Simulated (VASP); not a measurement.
# NbRu (Pm-3m) in VASP: further runs

The runs below take NbRu through single point, with r2SCAN.

Everything below comes from runs of VASP 6.6.1. Logs are shortened: lines on timing, memory, paths and dates and some standing lists are left out, and cuts for length are marked.

### 1 The cell of the first run

Symmetry: Pm-3m, No. 221, cubic system. The conventional cell has a = 3.184 Å, b = 3.184 Å, c = 3.184 Å, α = 90.00°, β = 90.00°, γ = 90.00°. Within 3.6 Å of Nb (site symmetry m-3m) lie 8 Ru at 2.76 Å and 6 Nb at 3.18 Å. Within 3.6 Å of Ru (site symmetry m-3m) lie 8 Nb at 2.76 Å and 6 Ru at 3.18 Å.

### 2 Single point, r2SCAN, collinear spin, ferromagnetic start

POSCAR reads:

```
NbRu
1.0
    3.1840000000      0.0000000000      0.0000000000
    0.0000000000      3.1840000000      0.0000000000
    0.0000000000      0.0000000000      3.1840000000
Nb Ru
1 1
Direct
    0.0000000000      0.0000000000      0.0000000000
    0.5000000000      0.5000000000      0.5000000000
```

INCAR.step1 reads:

```
  PREC = Accurate
  ENCUT = 520
  ISMEAR = -1
  SIGMA = 0.05
  LREAL = F
  LASPH = T
  NELM = 150
  ISPIN = 2
  MAGMOM = 0 0.45
  NUPDOWN = 0.45
  LMAXMIX = 4
  NBANDS = 24
  GGA = PE
  ALGO = Normal
  EDIFF = 1E-4
  LWAVE = T
  LCHARG = F
```

INCAR.step2 reads:

```
  PREC = Accurate
  ENCUT = 520
  EDIFF = 1E-7
  ISMEAR = -1
  SIGMA = 0.05
  LREAL = F
  LASPH = T
  NELM = 150
  ALGO = Normal
  ISIF = 2
  LWAVE = F
  LCHARG = F
  ISPIN = 2
  MAGMOM = 0 0.45
  LORBIT = 11
  NUPDOWN = 0.45
  LMAXMIX = 4
  METAGGA = R2SCAN
  LMIXTAU = T
  NBANDS = 24
  ISTART = 1
```

KPOINTS reads:

```
Automatic mesh
0
Gamma
  10 10 10
```

Potentials or basis: VASP PAW PBE potentials, release 64 (Nb_sv, Ru_pv).

Command:

```sh
$ cat potpaw_PBE.64/Nb_sv/POTCAR potpaw_PBE.64/Ru_pv/POTCAR > POTCAR
$ cp INCAR.step1 INCAR
$ mpirun -np 1 vasp_std > vasp.out
$ cp INCAR.step2 INCAR
$ mpirun -np 1 vasp_std > vasp.out
```

OUTCAR:

```text
PREC = Accurate
   ENCUT = 520
   EDIFF = 1E-7
   ISMEAR = -1
   LREAL = F
   LASPH = T
   NELM = 150
   ISIF = 2
   ISPIN = 2
   LORBIT = 11
   NUPDOWN = 0.45
   METAGGA = R2SCAN
   ISTART = 1

 ion  position               nearest neighbor table
   1  0.000  0.000  0.000-   2 2.76   2 2.76   2 2.76   2 2.76   2 2.76   2 2.76   2 2.76   2 2.76

   2  0.500  0.500  0.500-   1 2.76   1 2.76   1 2.76   1 2.76   1 2.76   1 2.76   1 2.76   1 2.76

  LATTYP: Found a simple cubic cell.
 ALAT       =     3.1840000000

  Lattice vectors:

 A1 = (   3.1840000000,   0.0000000000,   0.0000000000)
 A2 = (   0.0000000000,   3.1840000000,   0.0000000000)
 A3 = (   0.0000000000,   0.0000000000,   3.1840000000)

Analysis of symmetry for initial positions (statically):
=====================================================================
 Subroutine PRICEL returns:
 Original cell was already a primitive cell.

 Routine SETGRP: Setting up the symmetry group for a
 simple cubic supercell.

 Subroutine GETGRP returns: Found 48 space group operations
 (whereof 48 operations were pure point group operations)
 out of a pool of 48 trial point group operations.

The static configuration has the point symmetry O_h .

Analysis of symmetry for dynamics (positions and initial velocities):
=====================================================================
 Subroutine PRICEL returns:
 Original cell was already a primitive cell.

 Routine SETGRP: Setting up the symmetry group for a
 simple cubic supercell.

 Subroutine GETGRP returns: Found 48 space group operations
 (whereof 48 operations were pure point group operations)
 out of a pool of 48 trial point group operations.

The dynamic configuration has the point symmetry O_h .

Analysis of structural, dynamic, and magnetic symmetry:
=====================================================================
 Subroutine PRICEL returns:
 Original cell was already a primitive cell.

 Routine SETGRP: Setting up the symmetry group for a
 simple cubic supercell.

 Subroutine GETGRP returns: Found 48 space group operations
 (whereof 48 operations were pure point group operations)
 out of a pool of 48 trial point group operations.

The overall configuration has the point symmetry O_h .

 Subroutine INISYM returns: Found 48 space group operations
 (whereof 48 operations are pure point group operations),
 and found     1 'primitive' translations

----------------------------------------------------------------------------------------

                                     Primitive cell

  volume of cell :      32.2789

  direct lattice vectors                    reciprocal lattice vectors
     3.184000000  0.000000000  0.000000000     0.314070352  0.000000000  0.000000000
     0.000000000  3.184000000  0.000000000     0.000000000  0.314070352  0.000000000
     0.000000000  0.000000000  3.184000000     0.000000000  0.000000000  0.314070352

  length of vectors
     3.184000000  3.184000000  3.184000000     0.314070352  0.314070352  0.314070352

  position of ions in fractional coordinates (direct lattice)
     0.000000000  0.000000000  0.000000000
     0.500000000  0.500000000  0.500000000

  ion indices of the primitive-cell ions
   primitive index   ion index
                 1           1
                 2           2

----------------------------------------------------------------------------------------

 KPOINTS: Automatic mesh

Automatic generation of k-mesh.
 Grid dimensions read from file:
 generate k-points for:   10   10   10

 Generating k-lattice:

  Cartesian coordinates                     Fractional coordinates (reciprocal lattice)
     0.031407035  0.000000000  0.000000000     0.100000000  0.000000000  0.000000000
     0.000000000  0.031407035  0.000000000     0.000000000  0.100000000  0.000000000
     0.000000000  0.000000000  0.031407035     0.000000000  0.000000000  0.100000000

  Length of vectors
     0.031407035  0.031407035  0.031407035

  Shift w.r.t. Gamma in fractional coordinates (k-lattice)
     0.000000000  0.000000000  0.000000000

 Subroutine IBZKPT returns following result:
 ===========================================

 Found     56 irreducible k-points:

 Following reciprocal coordinates:
            Coordinates               Weight
  0.000000  0.000000  0.000000      1.000000
  0.100000  0.000000  0.000000      6.000000
  0.200000  0.000000  0.000000      6.000000
  0.300000  0.000000  0.000000      6.000000
  0.400000  0.000000  0.000000      6.000000
  0.500000  0.000000  0.000000      3.000000
[... 16 lines left out ...]
  0.200000  0.100000  0.100000     24.000000
  0.300000  0.100000  0.100000     24.000000
 [... further k-points ...]
   k-points           NKPTS =     56   k-points in BZ     NKDIM =     56   number of bands    NBANDS=     24
   number of dos      NEDOS =    301   number of ions     NIONS =      2
   total plane-waves  NPLWV =  13824
   dimension x,y,z NGX =    24 NGY =   24 NGZ =   24
   dimension x,y,z NGXF=    48 NGYF=   48 NGZF=   48
   ions per type =               1   1
   NGX,Y,Z   is equivalent  to a cutoff of  12.53, 12.53, 12.53 a.u.
   NGXF,Y,Z  is equivalent  to a cutoff of  25.06, 25.06, 25.06 a.u.
 SYSTEM =  unknown system
   PREC   = accura    normal or accurate (medium, high low for compatibility)
   ISTART =      1    job   : 0-new  1-cont  2-samecut
   ICHARG =      0    charge: 1-file 2-atom 10-const
   ISPIN  =      2    spin polarized calculation?
   LNONCOLLINEAR =      F non collinear calculations
   LSORBIT =      F    spin-orbit coupling
   LASPH  =      T    aspherical Exc in radial PAW
   ENCUT  =  520.0 eV  38.22 Ry    6.18 a.u.   5.92  5.92  5.92*2*pi/ulx,y,z
   NELM   =    150;   NELMIN=  2; NELMDL=  0     # of ELM steps
   EDIFF  = 0.1E-06   stopping-criterion for ELM
   LREAL  =      F    real-space projection
   EDIFFG = 0.1E-05   stopping-criterion for IOM
   NSW    =      0    number of steps for IOM
   IBRION =     -1    ionic relax: 0-MD 1-quasi-New 2-CG
   NFREE  =      0    steps in history (QN), initial steepest desc. (CG)
   ISIF   =      2    stress and relaxation
   ISYM   =      2    0-nonsym 1-usesym 2-fastsym
   POTIM  = 0.5000    time-step for ionic-motion
   TEBEG  =    0.0;   TEEND  =   0.0 temperature during run
   PSTRESS=    0.0 pullay stress
   NELECT =      27.0000    total number of electrons
   NUPDOWN=       0.4500    fix difference up-down
   EMIN   =  10.00;   EMAX   =-10.00  energy-range for DOS
   EFERMI =   0.00;   METHOD = LEGACY
   ISMEAR =    -1;   SIGMA  =   0.05  broadening in eV -4-tet -1-fermi 0-gaus
   EFERMI_NEDOS =   21; number of points for ismear=-14 and -15
   IALGO  =     38    algorithm
   IMIX   =      4    mixing-type and parameters
     AMIX     =   0.40;   BMIX     =  1.00
     AMIX_MAG =   1.60;   BMIX_MAG =  1.00
  volume/ion in A,a.u.               =      16.14       108.91
  Fermi-wavevector in a.u.,A,eV,Ry     =   1.542492  2.914888 32.372107  2.379283
  Thomas-Fermi vector in A             =   2.648289
   LORBIT       =     11    0 simple, 1 ext, 2 COOP (PROOUT), +10 PAW based schemes
   METAGGA = R2SCAN    functional components
   LHFCALC =     F    Hartree Fock is set to
   AEXX    =    0.0000 exact exchange contribution
   IVDW    =     0    specifies the selected vdW correction
   LEPSILON=     F    determine dielectric tensor
   LRPA    =     F    only Hartree local field effects (RPA)
 spin polarized calculation
  energy-cutoff  :      520.00
  volume of cell :       32.28
 maximum number of plane-waves:       912
 NGX is ok and might be reduce to    24
   NGX = 11   NGY = 11   NGZ = 11

 number of electron      26.9999998 magnetization       0.4499999

 Free energy of the ion-electron system (eV)
  ---------------------------------------------------
  ext. energy  EPLUGINS =         0.00000000
  ---------------------------------------------------
  free energy    TOTEN  =       -50.71318959 eV

  energy without entropy =      -50.69562824  energy(sigma->0) =      -50.70440892

 E-fermi :  12.3303     XC(G=0): -14.2667

 val. band max:       12.2820379244   @ k =   0.3000   0.3000   0.0000
 cond. band min:      12.3149461863   @ k =   0.4000   0.4000   0.3000
 fundamental gap:      0.0329082619
 Fermi energy:        12.2841584152

 spin component 1

 k-point     1 :       0.0000    0.0000    0.0000
  band No.  band energies     occupation
      1     -45.2231      1.00000
      2     -32.3936      1.00000
      3     -32.3936      1.00000
      4     -32.3936      1.00000
      5     -20.3607      1.00000
      6     -20.3607      1.00000
[... 16 lines left out ...]
     23      27.7904      0.00000
     24      27.7904      0.00000

 k-point     2 :       0.1000    0.0000    0.0000
  band No.  band energies     occupation
      1     -45.2205      1.00000
      2     -32.4025      1.00000
      3     -32.3921      1.00000
      4     -32.3921      1.00000
      5     -20.4009      1.00000
      6     -20.3601      1.00000
[... 586 lines left out ...]
 k-point    24 :       0.3000    0.1000    0.1000
  band No.  band energies     occupation
      1     -45.1990      1.00000
      2     -32.4554      1.00000
      3     -32.3931      1.00000
      4     -32.3925      1.00000
      5     -20.6204      1.00000
      6     -20.3885      1.00000
[... 16 lines left out ...]
     23      28.1419      0.00000
     24      28.7825      0.00000

 [... further k-points ...]

 spin component 2

 k-point     1 :       0.0000    0.0000    0.0000
  band No.  band energies     occupation
      1     -45.1915      1.00000
      2     -31.8842      1.00000
      3     -31.8842      1.00000
      4     -31.8842      1.00000
      5     -20.3143      1.00000
      6     -20.3143      1.00000
[... 16 lines left out ...]
     23      27.7767      0.00000
     24      27.7767      0.00000

 k-point     2 :       0.1000    0.0000    0.0000
  band No.  band energies     occupation
      1     -45.1889      1.00000
      2     -31.8935      1.00000
      3     -31.8825      1.00000
      4     -31.8825      1.00000
      5     -20.3555      1.00000
      6     -20.3137      1.00000
[... 586 lines left out ...]
 k-point    24 :       0.3000    0.1000    0.1000
  band No.  band energies     occupation
      1     -45.1667      1.00000
      2     -31.9486      1.00000
      3     -31.8833      1.00000
      4     -31.8827      1.00000
      5     -20.5799      1.00000
      6     -20.3429      1.00000
[... 16 lines left out ...]
     23      28.2082      0.00000
     24      28.8040      0.00000

 [... further k-points ...]
[... 5 lines left out ...]
  --------------------------------------------------------------------------------------
  -------------------------------------------------------------------------------------
  Total       -0.8846713     -0.8846713     -0.8846713     -0.0000000      0.0000000      0.0000000
  in kB      -43.9110022    -43.9110022    -43.9110022     -0.0000000      0.0000000      0.0000000
  external PRESSURE =     -43.9110022 kB  Pullay stress =       0.0000000 kB

 VOLUME and BASIS-vectors are now :
 -----------------------------------------------------------------------------
  energy-cutoff  :      520.00
  volume of cell :       32.28
      direct lattice vectors                 reciprocal lattice vectors
     3.184000000  0.000000000  0.000000000     0.314070352  0.000000000  0.000000000
     0.000000000  3.184000000  0.000000000     0.000000000  0.314070352  0.000000000
     0.000000000  0.000000000  3.184000000     0.000000000  0.000000000  0.314070352

 POSITION                                       TOTAL-FORCE (eV/Angst)
 -----------------------------------------------------------------------------------
      0.00000      0.00000      0.00000         0.000000      0.000000      0.000000
      1.59200      1.59200      1.59200         0.000000      0.000000      0.000000
 -----------------------------------------------------------------------------------
    total drift:                                0.000000      0.000000     -0.000000

  FREE ENERGIE OF THE ION-ELECTRON SYSTEM (eV)
  ---------------------------------------------------
  free  energy   TOTEN  =       -50.7131895918 eV

  energy  without entropy=      -50.6956282410  energy(sigma->0) =      -50.70440892

 total charge

# of ion       s       p       d       tot
------------------------------------------
    1        2.216   6.040   2.280  10.536
    2        0.402   6.254   6.020  12.676
--------------------------------------------------
tot          2.618  12.294   8.300  23.212

 magnetization (x)

# of ion       s       p       d       tot
------------------------------------------
    1       -0.000  -0.008   0.043   0.035
    2        0.011  -0.006   0.454   0.459
--------------------------------------------------
tot          0.011  -0.014   0.496   0.493
```

Run time: 6.2 min. Hardware: 1 thread of AMD EPYC 7R13, shared host; peak memory 0.18 GiB.

Results:

```yaml
Free_energy: -50.7132 eV
Pressure: -4.4 GPa
Net_moment: 0.45 μB per cell
Site_moments: Nb +0.04; Ru +0.46 μB
Valence_electrons_inside_the_program's_atomic_spheres: Nb 10.54; Ru 12.68
```

Caveat: the cell stands under tension; the PAW data sets were made with another functional, which shifts forces and pressure a little; the total moment is fixed, so each spin has its own Fermi level.

### 3 Single point, r2SCAN, collinear spin, ferromagnetic start

POSCAR is that of step 2.

INCAR.step1 reads:

```
PREC     = Accurate       # precision mode
ENCUT    = 520            # plane-wave cutoff, eV
ISMEAR   = -1             # smearing method
SIGMA    = 0.05           # smearing width, eV
LREAL    = F              # projectors in reciprocal space
LASPH    = T              # aspherical terms in the spheres
NELM     = 150            # most SCF steps
ISPIN    = 2              # spin polarisation
MAGMOM   = 0 0.58         # initial moments
NUPDOWN  = 0.58           # fixed moment
LMAXMIX  = 4              # l up to which the mixer works
NBANDS   = 24             # bands
GGA      = PE             # functional
ALGO     = Normal         # electronic algorithm
EDIFF    = 1E-4           # SCF threshold, eV
LWAVE    = T              # write WAVECAR
LCHARG   = F              # write CHGCAR
```

INCAR.step2 reads:

```
PREC     = Accurate       # precision mode
ENCUT    = 520            # plane-wave cutoff, eV
EDIFF    = 1E-7           # SCF threshold, eV
ISMEAR   = -1             # smearing method
SIGMA    = 0.05           # smearing width, eV
LREAL    = F              # projectors in reciprocal space
LASPH    = T              # aspherical terms in the spheres
NELM     = 150            # most SCF steps
ALGO     = Normal         # electronic algorithm
ISIF     = 2              # what is computed and relaxed
LWAVE    = F              # write WAVECAR
LCHARG   = T              # write CHGCAR
ISPIN    = 2              # spin polarisation
MAGMOM   = 0 0.58         # initial moments
LORBIT   = 11             # projections on sites
NUPDOWN  = 0.58           # fixed moment
LMAXMIX  = 4              # l up to which the mixer works
METAGGA  = R2SCAN         # meta-GGA
LMIXTAU  = T            
LELF     = T              # ELF
LVHAR    = T            
NBANDS   = 24             # bands
ISTART   = 1
```

KPOINTS is that of step 2.

Potentials or basis: VASP PAW PBE potentials, release 64 (Nb_sv, Ru_pv).

Command:

```sh
$ cat potpaw_PBE.64/Nb_sv/POTCAR potpaw_PBE.64/Ru_pv/POTCAR > POTCAR
$ cp INCAR.step1 INCAR
$ mpirun -np 1 vasp_std > vasp.out
$ cp INCAR.step2 INCAR
$ mpirun -np 1 vasp_std > vasp.out
```

It took 4.5 min on 1 thread of AMD EPYC 7R13, shared host; peak memory 0.18 GiB.

It converged, with:

| Item | Value |
| --- | --- |
| Free energy | -50.7118 eV |
| Pressure | -4.1 GPa |
| Net moment | 0.58 μB per cell |
| Site moments | Nb +0.11; Ru +0.49 μB |
| Valence electrons inside the program's atomic spheres | Nb 10.54; Ru 12.68 |

Caveat: the cell stands under tension; the PAW data sets were made with another functional, which shifts forces and pressure a little; the total moment is fixed, so each spin has its own Fermi level.

### 4 Single point, r2SCAN, collinear spin, ferromagnetic start

POSCAR is that of step 3.

INCAR.step1 reads:

```
PREC = Accurate
ENCUT = 520
ISMEAR = -1
SIGMA = 0.05
LREAL = False
LASPH = True
NELM = 150
ISPIN = 2
MAGMOM = 0 0.65
NUPDOWN = 0.65
LMAXMIX = 4
NBANDS = 24
GGA = PE
ALGO = Normal
EDIFF = 1E-4
LWAVE = True
LCHARG = False
```

INCAR.step2 reads:

```
PREC = Accurate
ENCUT = 520
EDIFF = 1E-7
ISMEAR = -1
SIGMA = 0.05
LREAL = False
LASPH = True
NELM = 150
ALGO = Normal
ISIF = 2
LWAVE = False
LCHARG = False
ISPIN = 2
MAGMOM = 0 0.65
LORBIT = 11
NUPDOWN = 0.65
LMAXMIX = 4
METAGGA = R2SCAN
LMIXTAU = True
NBANDS = 24
ISTART = 1
```

KPOINTS is that of step 3.

Command:

```sh
$ cat potpaw_PBE.64/Nb_sv/POTCAR potpaw_PBE.64/Ru_pv/POTCAR > POTCAR
$ cp INCAR.step1 INCAR
$ mpirun -np 1 vasp_std > vasp.out
$ cp INCAR.step2 INCAR
$ mpirun -np 1 vasp_std > vasp.out
```

Wall time 4.7 min (1 thread of AMD EPYC 7R13, shared host); peak memory 0.18 GiB.

Results (log left out):

```yaml
Free_energy: -50.7081 eV
Pressure: -3.9 GPa
Net_moment: 0.65 μB per cell
Site_moments: Nb +0.14; Ru +0.52 μB
Valence_electrons_inside_the_program's_atomic_spheres: Nb 10.54; Ru 12.68
```

Caveat: the cell stands under tension; the PAW data sets were made with another functional, which shifts forces and pressure a little; the total moment is fixed, so each spin has its own Fermi level.

### 5 Summary

```tsv
fixed moment (μB)	pressure (GPa)	moment (μB)
0.45	-4.4	0.45
0.58	-4.1	0.58
0.65	-3.9	0.65
```

Alike in all rows: task single point; level r2SCAN; potentials or basis VASP PAW PBE potentials, release 64 (Nb_sv, Ru_pv); spin collinear, ferromagnetic start; cell as given; k mesh 10 × 10 × 10; cutoff (eV) 520; smearing fermi-dirac 0.05 eV.

Caveats: the cell stands under tension; the PAW data sets were made with another functional, which shifts forces and pressure a little; the total moment is fixed, so each spin has its own Fermi level.

Absolute energies hang on the potentials; compare differences alone.
